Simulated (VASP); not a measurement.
# SrMg in VASP: further runs

Runs on SrMg. Level: PBEsol+D4. Tasks: single point.

Program: VASP 6.6.1. These are calculated values, not measurements. Logs are shortened: lines on timing, memory, paths and dates and some standing lists are left out, and cuts for length are marked.

### Step 1. The cell of the first run

It takes space group Fm-3m (No. 225, cubic). The conventional cell has a = 6.999 Å, b = 6.999 Å, c = 6.999 Å, α = 90.00°, β = 90.00°, γ = 90.00°. Sr (site symmetry m-3m) has 6 Mg at 3.50 Å within 4.6 Å. Within 4.6 Å of Mg (site symmetry m-3m) lie 6 Sr at 3.50 Å.

### Step 2. Single point, PBEsol+D4

File INCAR:

```
PREC = Accurate
ENCUT = 520
EDIFF = 1E-7
ISMEAR = -1
SIGMA = 0.3
LREAL = False
LASPH = True
NELM = 60
ALGO = Normal
ISIF = 2
LWAVE = False
LCHARG = False
GGA = PS
IVDW = 13
NBANDS = 13
```

File KPOINTS:

```
Automatic mesh
0
Gamma
  3 3 3
```

File POSCAR:

```
SrMg
1.0
    0.0000000000      3.4995140000      3.4995140000
    3.4995140000      0.0000000000      3.4995140000
    3.4995140000      3.4995140000      0.0000000000
Sr Mg
1 1
Direct
    0.5000000000      0.5000000000      0.5000000000
    0.0000000000      0.0000000000      0.0000000000
```

Potentials or basis: VASP PAW PBE potentials, release 64 (Sr_sv, Mg).

Command:

```console
$ cat potpaw_PBE.64/Sr_sv/POTCAR potpaw_PBE.64/Mg/POTCAR > POTCAR
$ mpirun -np 1 vasp_std > vasp.out
```

OUTCAR:

```text
PREC = Accurate
   ENCUT = 520
   EDIFF = 1E-7
   ISMEAR = -1
   LREAL = False
   LASPH = True
   NELM = 60
   ISIF = 2
   GGA = PS
   IVDW = 13

 ion  position               nearest neighbor table
   1  0.500  0.500  0.500-   2 3.50   2 3.50   2 3.50   2 3.50   2 3.50   2 3.50
   2  0.000  0.000  0.000-   1 3.50   1 3.50   1 3.50   1 3.50   1 3.50   1 3.50

  LATTYP: Found a face centered cubic cell.
 ALAT       =     6.9990280000

  Lattice vectors:

 A1 = (   0.0000000000,   3.4995140000,   3.4995140000)
 A2 = (   3.4995140000,   0.0000000000,   3.4995140000)
 A3 = (   3.4995140000,   3.4995140000,   0.0000000000)

Analysis of symmetry for initial positions (statically):
=====================================================================
 Subroutine PRICEL returns:
 Original cell was already a primitive cell.

 Routine SETGRP: Setting up the symmetry group for a
 face centered cubic supercell.

 Subroutine GETGRP returns: Found 48 space group operations
 (whereof 48 operations were pure point group operations)
 out of a pool of 48 trial point group operations.

The static configuration has the point symmetry O_h .

Analysis of symmetry for dynamics (positions and initial velocities):
=====================================================================
 Subroutine PRICEL returns:
 Original cell was already a primitive cell.

 Routine SETGRP: Setting up the symmetry group for a
 face centered cubic supercell.

 Subroutine GETGRP returns: Found 48 space group operations
 (whereof 48 operations were pure point group operations)
 out of a pool of 48 trial point group operations.

The dynamic configuration has the point symmetry O_h .

 Subroutine INISYM returns: Found 48 space group operations
 (whereof 48 operations are pure point group operations),
 and found     1 'primitive' translations

----------------------------------------------------------------------------------------

                                     Primitive cell

  volume of cell :      85.7143

  direct lattice vectors                    reciprocal lattice vectors
     0.000000000  3.499514000  3.499514000    -0.142876982  0.142876982  0.142876982
     3.499514000  0.000000000  3.499514000     0.142876982 -0.142876982  0.142876982
     3.499514000  3.499514000  0.000000000     0.142876982  0.142876982 -0.142876982

  length of vectors
     4.949060161  4.949060161  4.949060161     0.247470193  0.247470193  0.247470193

  position of ions in fractional coordinates (direct lattice)
     0.500000000  0.500000000  0.500000000
     0.000000000  0.000000000  0.000000000

  ion indices of the primitive-cell ions
   primitive index   ion index
                 1           1
                 2           2

----------------------------------------------------------------------------------------

 KPOINTS: Automatic mesh

Automatic generation of k-mesh.
 Grid dimensions read from file:
 generate k-points for:    3    3    3

 Generating k-lattice:

  Cartesian coordinates                     Fractional coordinates (reciprocal lattice)
    -0.047625661  0.047625661  0.047625661     0.333333333  0.000000000  0.000000000
     0.047625661 -0.047625661  0.047625661     0.000000000  0.333333333  0.000000000
     0.047625661  0.047625661 -0.047625661     0.000000000  0.000000000  0.333333333

  Length of vectors
     0.082490064  0.082490064  0.082490064

  Shift w.r.t. Gamma in fractional coordinates (k-lattice)
     0.000000000  0.000000000  0.000000000

 Subroutine IBZKPT returns following result:
 ===========================================

 Found      4 irreducible k-points:

 Following reciprocal coordinates:
            Coordinates               Weight
  0.000000  0.000000  0.000000      1.000000
  0.333333  0.000000  0.000000      8.000000
  0.333333  0.333333  0.000000      6.000000
 -0.333333  0.333333  0.000000     12.000000
   k-points           NKPTS =      4   k-points in BZ     NKDIM =      4   number of bands    NBANDS=     13
   number of dos      NEDOS =    301   number of ions     NIONS =      2
   total plane-waves  NPLWV =  64000
   dimension x,y,z NGX =    40 NGY =   40 NGZ =   40
   dimension x,y,z NGXF=    80 NGYF=   80 NGZF=   80
   ions per type =               1   1
   NGX,Y,Z   is equivalent  to a cutoff of  13.44, 13.44, 13.44 a.u.
   NGXF,Y,Z  is equivalent  to a cutoff of  26.87, 26.87, 26.87 a.u.
 SYSTEM =  unknown system
   PREC   = accura    normal or accurate (medium, high low for compatibility)
   ISTART =      0    job   : 0-new  1-cont  2-samecut
   ICHARG =      2    charge: 1-file 2-atom 10-const
   ISPIN  =      1    spin polarized calculation?
   LNONCOLLINEAR =      F non collinear calculations
   LSORBIT =      F    spin-orbit coupling
   LASPH  =      T    aspherical Exc in radial PAW
   ENCUT  =  520.0 eV  38.22 Ry    6.18 a.u.   9.20  9.20  9.20*2*pi/ulx,y,z
   NELM   =     60;   NELMIN=  2; NELMDL= -5     # of ELM steps
   EDIFF  = 0.1E-06   stopping-criterion for ELM
   LREAL  =      F    real-space projection
   EDIFFG = 0.1E-05   stopping-criterion for IOM
   NSW    =      0    number of steps for IOM
   IBRION =     -1    ionic relax: 0-MD 1-quasi-New 2-CG
   NFREE  =      0    steps in history (QN), initial steepest desc. (CG)
   ISIF   =      2    stress and relaxation
   ISYM   =      2    0-nonsym 1-usesym 2-fastsym
   POTIM  = 0.5000    time-step for ionic-motion
   TEBEG  =    0.0;   TEEND  =   0.0 temperature during run
   PSTRESS=    0.0 pullay stress
   NELECT =      12.0000    total number of electrons
   NUPDOWN=      -1.0000    fix difference up-down
   EMIN   =  10.00;   EMAX   =-10.00  energy-range for DOS
   EFERMI =   0.00;   METHOD = LEGACY
   ISMEAR =    -1;   SIGMA  =   0.30  broadening in eV -4-tet -1-fermi 0-gaus
   EFERMI_NEDOS =   21; number of points for ismear=-14 and -15
   IALGO  =     38    algorithm
   IMIX   =      4    mixing-type and parameters
     AMIX     =   0.40;   BMIX     =  1.00
     AMIX_MAG =   1.60;   BMIX_MAG =  1.00
  volume/ion in A,a.u.               =      42.86       289.21
  Fermi-wavevector in a.u.,A,eV,Ry     =   0.850062  1.606385  9.831654  0.722606
  Thomas-Fermi vector in A             =   1.965981
   LORBIT       =      0    0 simple, 1 ext, 2 COOP (PROOUT), +10 PAW based schemes
   GGA     = PS    functional components
   LHFCALC =     F    Hartree Fock is set to
   AEXX    =    0.0000 exact exchange contribution
   IVDW    =    13    specifies the selected vdW correction
   LEPSILON=     F    determine dielectric tensor
   LRPA    =     F    only Hartree local field effects (RPA)
 non-spin polarized calculation
  energy-cutoff  :      520.00
  volume of cell :       85.71
 maximum number of plane-waves:      2331
 NGX is ok and might be reduce to    40
   NGX = 19   NGY = 19   NGZ = 19

 number of electron      12.0000000 magnetization

 Free energy of the ion-electron system (eV)
  ---------------------------------------------------
  ext. energy  EPLUGINS =         0.00000000
  ---------------------------------------------------
  free energy    TOTEN  =        -3.40359440 eV

  energy without entropy =       -2.87593667  energy(sigma->0) =       -3.13976553

 E-fermi :   0.9977     XC(G=0):  -7.4898

 val. band max:        0.8600273604   @ k =  -0.3333   0.3333   0.0000
 cond. band min:       1.0694438603   @ k =   0.3333   0.3333   0.0000
 fundamental gap:      0.2094164999
 Fermi energy:         0.9976549471

 k-point     1 :       0.0000    0.0000    0.0000
  band No.  band energies     occupation
      1     -35.0509      2.00000
      2     -17.0419      2.00000
      3     -17.0419      2.00000
      4     -17.0419      2.00000
      5      -3.2426      2.00000
      6       3.1304      0.00163
      7       3.1304      0.00163
      8       3.1304      0.00163
      9       3.8147      0.00017
     10       3.8147      0.00017
     11       4.9452      0.00000
     12       4.9452      0.00000
     13       4.9452      0.00000

 k-point     2 :       0.3333    0.0000    0.0000
  band No.  band energies     occupation
      1     -35.0496      2.00000
      2     -17.0772      2.00000
      3     -17.0468      2.00000
      4     -17.0468      2.00000
      5      -2.1232      1.99994
      6       0.7238      1.42717
      7       2.3765      0.01998
      8       2.3765      0.01998
      9       4.2890      0.00003
     10       4.2890      0.00003
     11       4.5036      0.00002
     12       6.3902      0.00000
     13       6.8386      0.00000

 k-point     3 :       0.3333    0.3333    0.0000
  band No.  band energies     occupation
      1     -35.0492      2.00000
      2     -17.0745      2.00000
      3     -17.0549      2.00000
      4     -17.0549      2.00000
      5      -1.8922      1.99987
      6       1.0694      0.88092
      7       1.9613      0.07741
      8       2.8967      0.00356
      9       2.8967      0.00356
     10       4.3653      0.00003
     11       4.9088      0.00000
     12       5.7783      0.00000
     13       5.7783      0.00000

 k-point     4 :      -0.3333    0.3333    0.0000
  band No.  band energies     occupation
      1     -35.0488      2.00000
      2     -17.0735      2.00000
      3     -17.0724      2.00000
      4     -17.0533      2.00000
      5      -0.9126      1.99657
      6       0.3428      1.79739
      7       0.8600      1.22544
      8       2.3956      0.01876
      9       3.4261      0.00061
     10       4.7963      0.00001
     11       5.2444      0.00000
     12       5.6794      0.00000
     13       6.1324      0.00000

------------------------ aborting loop because EDIFF is reached ----------------------------------------

  DFT-D4 for vdW energy calculation

  Edisp (eV):   -0.15029

  FORCE on cell =-STRESS in cart. coord.  units (eV):
  Direction    XX          YY          ZZ          XY          YZ          ZX
  --------------------------------------------------------------------------------------
  -------------------------------------------------------------------------------------
  Total      -0.35886    -0.35886    -0.35886     0.00000    -0.00000    -0.00000
  in kB      -6.70789    -6.70789    -6.70789     0.00000    -0.00000    -0.00000
  external pressure =       -6.71 kB  Pullay stress =        0.00 kB

 VOLUME and BASIS-vectors are now :
 -----------------------------------------------------------------------------
  energy-cutoff  :      520.00
  volume of cell :       85.71
      direct lattice vectors                 reciprocal lattice vectors
     0.000000000  3.499514000  3.499514000    -0.142876982  0.142876982  0.142876982
     3.499514000  0.000000000  3.499514000     0.142876982 -0.142876982  0.142876982
     3.499514000  3.499514000  0.000000000     0.142876982  0.142876982 -0.142876982

 POSITION                                       TOTAL-FORCE (eV/Angst)
 -----------------------------------------------------------------------------------
      3.49951      3.49951      3.49951        -0.000000      0.000000      0.000000
      0.00000      0.00000      0.00000         0.000000     -0.000000     -0.000000
 -----------------------------------------------------------------------------------
    total drift:                               -0.000000     -0.000000      0.000000

  FREE ENERGIE OF THE ION-ELECTRON SYSTEM (eV)
  ---------------------------------------------------
  free  energy   TOTEN  =        -3.5538848126 eV

  energy  without entropy=       -3.0262270761  energy(sigma->0) =       -3.29005594
```

Wall time 7.7 s (1 thread of Intel Xeon Platinum 8559C (Emerald Rapids), shared host); peak memory 0.21 GiB.

Results:

| Property | Result |
| --- | --- |
| Free energy | -3.5539 eV |
| Pressure | -0.7 GPa |
| Band gap on the k mesh | zero (bands 6 and 7 overlap by 2.27 eV) |
| Dispersion energy per atom | -0.075 eV |

Caveat: the k points lie up to 0.52 Å⁻¹ apart, too coarse for converged energies and pressures of a metal; so wide a smearing shifts energies and pressures; the PAW data sets were made with another functional, which shifts forces and pressure a little.

(Part 1 of 2 ends here.)
